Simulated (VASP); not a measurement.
# Li12YAl3H24 (a cell with a defect) in VASP: settings compared, part 2 of 2

VASP 6.6.1. Earlier steps stand in the parts before.

## (3) Electric field gradients, r2SCAN

The input, POSCAR:

```
Li12YAl3H24
1.0
   -4.0355850000     -2.3299460861      6.3420000000
    4.0355850000     -2.3299460861      6.3420000000
    0.0000000000      4.6598921722      6.3420000000
Li Y Al H
12 1 3 24
Direct
    0.1798460396      0.8527034730      0.3751614031
    0.6912451564      0.3789175221      0.8739762124
    0.3751614031      0.1798460396      0.8527034730
    0.8739762124      0.6912451564      0.3789175221
    0.8527034730      0.3751614031      0.1798460396
    0.3789175221      0.8739762124      0.6912451564
    0.3201539604      0.6472965270      0.1248385969
    0.8087548436      0.1210824779      0.6260237876
    0.1248385969      0.3201539604      0.6472965270
    0.6260237876      0.8087548436      0.1210824779
    0.6472965270      0.1248385969      0.3201539604
    0.1210824779      0.6260237876      0.8087548436
    0.2500000000      0.2500000000      0.2500000000
    0.7500000000      0.7500000000      0.7500000000
   -0.0026984777     -0.0026984777     -0.0026984777
    0.5026984777      0.5026984777      0.5026984777
    0.7307584573      0.5664178060      0.3580936795
    0.2149509687      0.0675723543      0.8575932581
    0.3580936795      0.7307584573      0.5664178060
    0.8575932581      0.2149509687      0.0675723543
    0.5664178060      0.3580936795      0.7307584573
    0.0675723543      0.8575932581      0.2149509687
    0.7692415427      0.9335821940      0.1419063205
    0.2850490313      0.4324276457      0.6424067419
    0.1419063205      0.7692415427      0.9335821940
    0.6424067419      0.2850490313      0.4324276457
    0.9335821940      0.1419063205      0.7692415427
    0.4324276457      0.6424067419      0.2850490313
    0.0009507433      0.1460089744      0.3731947769
    0.5261985054      0.6892008479      0.8700740457
    0.3731947769      0.0009507433      0.1460089744
    0.8700740457      0.5261985054      0.6892008479
    0.1460089744      0.3731947769      0.0009507433
    0.6892008479      0.8700740457      0.5261985054
    0.4990492567      0.3539910256      0.1268052231
    0.9738014946      0.8107991521      0.6299259543
    0.1268052231      0.4990492567      0.3539910256
    0.6299259543      0.9738014946      0.8107991521
    0.3539910256      0.1268052231      0.4990492567
    0.8107991521      0.6299259543      0.9738014946
```

The input, INCAR.step1:

```
SYSTEM = Li12YAl3H24
PREC = Accurate ; ENCUT = 520
ISMEAR = -1 ; SIGMA = 0.01
LREAL = Auto ; LASPH = .True.
NELM = 60 ; NBANDS = 66
GGA = PE ; ALGO = Normal
EDIFF = 1E-4 ; LWAVE = .True.
LCHARG = .False.
```

The input, INCAR.step2:

```
SYSTEM = Li12YAl3H24
PREC = Accurate ; ENCUT = 520
EDIFF = 1E-8 ; ISMEAR = -1
SIGMA = 0.01 ; LREAL = Auto
LASPH = .True. ; NELM = 60
ALGO = Normal ; ISIF = 2
LWAVE = .False. ; LCHARG = .False.
METAGGA = R2SCAN ; LMIXTAU = .True.
LEFG = .True. ; NBANDS = 66
ISTART = 1
```

The input, KPOINTS:

```
regular mesh
0
Gamma
  3 3 3
  0 0 0
```

Potentials or basis: VASP PAW PBE potentials, release 64 (Li_sv, Y_sv, Al, H).

Command:

```sh
cat potpaw_PBE.64/Li_sv/POTCAR potpaw_PBE.64/Y_sv/POTCAR potpaw_PBE.64/Al/POTCAR potpaw_PBE.64/H/POTCAR > POTCAR
cp INCAR.step1 INCAR
mpirun -np 1 vasp_std > vasp.out
cp INCAR.step2 INCAR
mpirun -np 1 vasp_std > vasp.out
```

OUTCAR:

```text
SYSTEM = Li12YAl3H24
   PREC = Accurate
   ENCUT = 520
   EDIFF = 1E-8
   ISMEAR = -1
   LREAL = Auto
   LASPH = .True.
   NELM = 60
   ISIF = 2
   METAGGA = R2SCAN
   ISTART = 1

 ion  position               nearest neighbor table
   1  0.180  0.853  0.375-  16 2.87  13 3.04
   2  0.691  0.379  0.874-  14 2.80  15 2.89
   3  0.375  0.180  0.853-  16 2.87  13 3.04
   4  0.874  0.691  0.379-  14 2.80  15 2.89
   5  0.853  0.375  0.180-  16 2.87  13 3.04
   6  0.379  0.874  0.691-  14 2.80  15 2.89
   7  0.320  0.647  0.125-  15 2.87  13 3.04
   8  0.809  0.121  0.626-  14 2.80  16 2.89
   9  0.125  0.320  0.647-  15 2.87  13 3.04
  10  0.626  0.809  0.121-  14 2.80  16 2.89
  11  0.647  0.125  0.320-  15 2.87  13 3.04
  12  0.121  0.626  0.809-  14 2.80  16 2.89
  13  0.250  0.250  0.250-  31 2.10  37 2.10  33 2.10  39 2.10  29 2.10  35 2.10   5 3.04  11 3.04
                             7 3.04   1 3.04   9 3.04   3 3.04
  14  0.750  0.750  0.750-  32 1.74  38 1.74  34 1.74  40 1.74  30 1.74  36 1.74   6 2.80  12 2.80
                             8 2.80   2 2.80  10 2.80   4 2.80
  15  0.997  0.997  0.997-  20 1.73  22 1.73  18 1.73  25 1.77  27 1.77  23 1.77   7 2.87  11 2.87
[... 25 lines left out ...]
  39  0.354  0.127  0.499-  13 2.10
  40  0.811  0.630  0.974-  14 1.74

  LATTYP: Found a trigonal (rhomboedric) cell.
 ALAT       =     7.8699148062
 COS(alpha) =     0.4741002894

  Lattice vectors:

 A1 = (  -4.0355850000,  -2.3299460861,   6.3420000000)
 A2 = (   4.0355850000,  -2.3299460861,   6.3420000000)
 A3 = (   0.0000000000,   4.6598921722,   6.3420000000)

Analysis of symmetry for initial positions (statically):
[... 582 lines left out ...]
 -----------------------------------------------------------------------------
  energy-cutoff  :      520.00
  volume of cell :      357.79
      direct lattice vectors                 reciprocal lattice vectors
    -4.035585000 -2.329946086  6.342000000    -0.123897774 -0.071532413  0.052559655
     4.035585000 -2.329946086  6.342000000     0.123897774 -0.071532413  0.052559655
     0.000000000  4.659892172  6.342000000     0.000000000  0.143064827  0.052559655

 POSITION                                       TOTAL-FORCE (eV/Angst)
 -----------------------------------------------------------------------------------
      2.71537     -0.65757      8.92770         0.076259      0.008056     -0.003197
     -1.26042      1.57921     12.32973         0.029194     -0.017721      0.012582
     -0.78821      2.68037      8.92770        -0.045106      0.062014     -0.003197
     -0.73743     -1.88117     12.32973         0.000750      0.034143      0.012582
     -1.92716     -2.02280      8.92770        -0.031152     -0.070070     -0.003197
      1.99785      0.30195     12.32973        -0.029944     -0.016422      0.012582
[... 32 lines left out ...]
     -0.91683      1.20529      6.21418         0.002055     -0.039113     -0.046463
     -0.72993      1.18100     15.31293         0.044257     -0.087312     -0.073015
 -----------------------------------------------------------------------------------
    total drift:                                0.000000     -0.000000      0.000000

  FREE ENERGIE OF THE ION-ELECTRON SYSTEM (eV)
  ---------------------------------------------------
  free  energy   TOTEN  =      -165.6553103345 eV

  energy  without entropy=     -165.6553103345  energy(sigma->0) =     -165.65531033

 Electric field gradients (V/A^2)
---------------------------------------------------------------------
 ion       V_xx      V_yy      V_zz      V_xy      V_xz      V_yz
---------------------------------------------------------------------
   1      -0.267    -0.323     0.589    -0.242     0.349    -0.171
   2       0.182    -0.397     0.215    -0.367     0.218    -0.152
   3      -0.518    -0.071     0.589     0.097    -0.026     0.388
   4      -0.570     0.355     0.215    -0.067     0.023     0.265
   5      -0.099    -0.490     0.589     0.145    -0.323    -0.217
   6       0.065    -0.281     0.215     0.434    -0.241    -0.113
[... 32 lines left out ...]
  39      -0.015     0.924    -0.909    -1.929    -1.423     2.049
  40      -0.643     1.700    -1.057    -2.769    -1.408     4.201
---------------------------------------------------------------------

 Electric field gradients after diagonalization (V/A^2)
 (convention: |V_zz| > |V_xx| > |V_yy|)
----------------------------------------------------------------------
 ion       V_xx      V_yy      V_zz     asymmetry (V_yy - V_xx)/ V_zz
----------------------------------------------------------------------
   1      -0.551    -0.218     0.769       0.434
   2       0.561     0.017    -0.577       0.942
   3      -0.551    -0.218     0.769       0.434
   4       0.561     0.017    -0.577       0.942
   5      -0.551    -0.218     0.769       0.434
   6       0.561     0.017    -0.577       0.942
[... 32 lines left out ...]
  39      -2.259    -1.509     3.768       0.199
  40      -4.194    -1.943     6.136       0.367
----------------------------------------------------------------------

           NMR quadrupolar parameters

 Cq : quadrupolar parameter    Cq=e*Q*V_zz/h
 eta: asymmetry parameters     (V_yy - V_xx)/ V_zz
 Q  : nuclear electric quadrupole moment in mb (millibarn)
----------------------------------------------------------------------
 ion       Cq(MHz)       eta       Q (mb)
----------------------------------------------------------------------
   1       0.002       0.434       1.000
   2      -0.001       0.942       1.000
   3       0.002       0.434       1.000
   4      -0.001       0.942       1.000
   5       0.002       0.434       1.000
   6      -0.001       0.942       1.000
[... 32 lines left out ...]
  39       0.009       0.199       1.000
  40       0.015       0.367       1.000
----------------------------------------------------------------------
```

Run time: 32 min. Hardware: 1 thread of Intel Xeon Platinum 8259CL at 2.50GHz (Skylake/Cascade Lake), shared host; peak memory 0.62 GiB.

What came out:

| Property | Result |
| --- | --- |
| Free energy | -165.6553 eV |
| Largest force | 0.122 eV/Å |
| Band gap on the k mesh | 2.85 eV, indirect (least direct gap 3.08 eV) |

Forces on the atoms (eV/Å):
```
Li   0.076  0.008 -0.003
Li   0.029 -0.018  0.013
Li  -0.045  0.062 -0.003
Li   0.001  0.034  0.013
Li  -0.031 -0.070 -0.003
Li  -0.030 -0.016  0.013
Li  -0.076 -0.008  0.003
Li  -0.029  0.018 -0.013
Li   0.045 -0.062  0.003
Li  -0.001 -0.034 -0.013
Li   0.031  0.070  0.003
Li   0.030  0.016 -0.013
Y    0.000  0.000  0.000
Al   0.000  0.000  0.000
Al   0.000  0.000  0.028
Al   0.000  0.000 -0.028
H    0.054  0.083 -0.046
H    0.035  0.067 -0.049
H   -0.099  0.005 -0.046
H   -0.075 -0.003 -0.049
H    0.045 -0.088 -0.046
H    0.040 -0.064 -0.049
H   -0.054 -0.083  0.046
H   -0.035 -0.067  0.049
H    0.099 -0.005  0.046
H    0.075  0.003  0.049
H   -0.045  0.088  0.046
H   -0.040  0.064  0.049
H   -0.033 -0.021  0.046
H   -0.053 -0.082  0.073
H    0.035 -0.018  0.046
H    0.098 -0.005  0.073
H   -0.002  0.039  0.046
H   -0.044  0.087  0.073
H    0.033  0.021 -0.046
H    0.053  0.082 -0.073
H   -0.035  0.018 -0.046
H   -0.098  0.005 -0.073
H    0.002 -0.039 -0.046
H    0.044 -0.087 -0.073
```

Electric field gradients, principal values (V/Å²):
```csv
atom,Vxx,Vyy,Vzz
1 Li,-0.218,-0.551,0.769
2 Li,0.017,0.561,-0.577
3 Li,-0.218,-0.551,0.769
4 Li,0.017,0.561,-0.577
5 Li,-0.218,-0.551,0.769
6 Li,0.017,0.561,-0.577
7 Li,-0.218,-0.551,0.769
8 Li,0.017,0.561,-0.577
9 Li,-0.218,-0.551,0.769
10 Li,0.017,0.561,-0.577
11 Li,-0.218,-0.551,0.769
12 Li,0.017,0.561,-0.577
13 Y,52.841,52.841,-105.682
14 Al,1.728,1.728,-3.456
15 Al,-4.583,-4.583,9.167
16 Al,-4.583,-4.583,9.167
17 H,-2.273,-3.355,5.628
18 H,-3.312,-3.738,7.050
19 H,-2.273,-3.355,5.628
20 H,-3.312,-3.738,7.050
21 H,-2.273,-3.355,5.628
22 H,-3.312,-3.738,7.050
23 H,-2.273,-3.355,5.628
24 H,-3.312,-3.738,7.050
25 H,-2.273,-3.355,5.628
26 H,-3.312,-3.738,7.050
27 H,-2.273,-3.355,5.628
28 H,-3.312,-3.738,7.050
29 H,-1.509,-2.259,3.768
30 H,-1.943,-4.194,6.136
31 H,-1.509,-2.259,3.768
32 H,-1.943,-4.194,6.136
33 H,-1.509,-2.259,3.768
34 H,-1.943,-4.194,6.136
35 H,-1.509,-2.259,3.768
36 H,-1.943,-4.194,6.136
37 H,-1.509,-2.259,3.768
38 H,-1.943,-4.194,6.136
39 H,-1.509,-2.259,3.768
40 H,-1.943,-4.194,6.136
```

Caveat: the PAW data sets were made with another functional, which shifts forces and pressure a little.
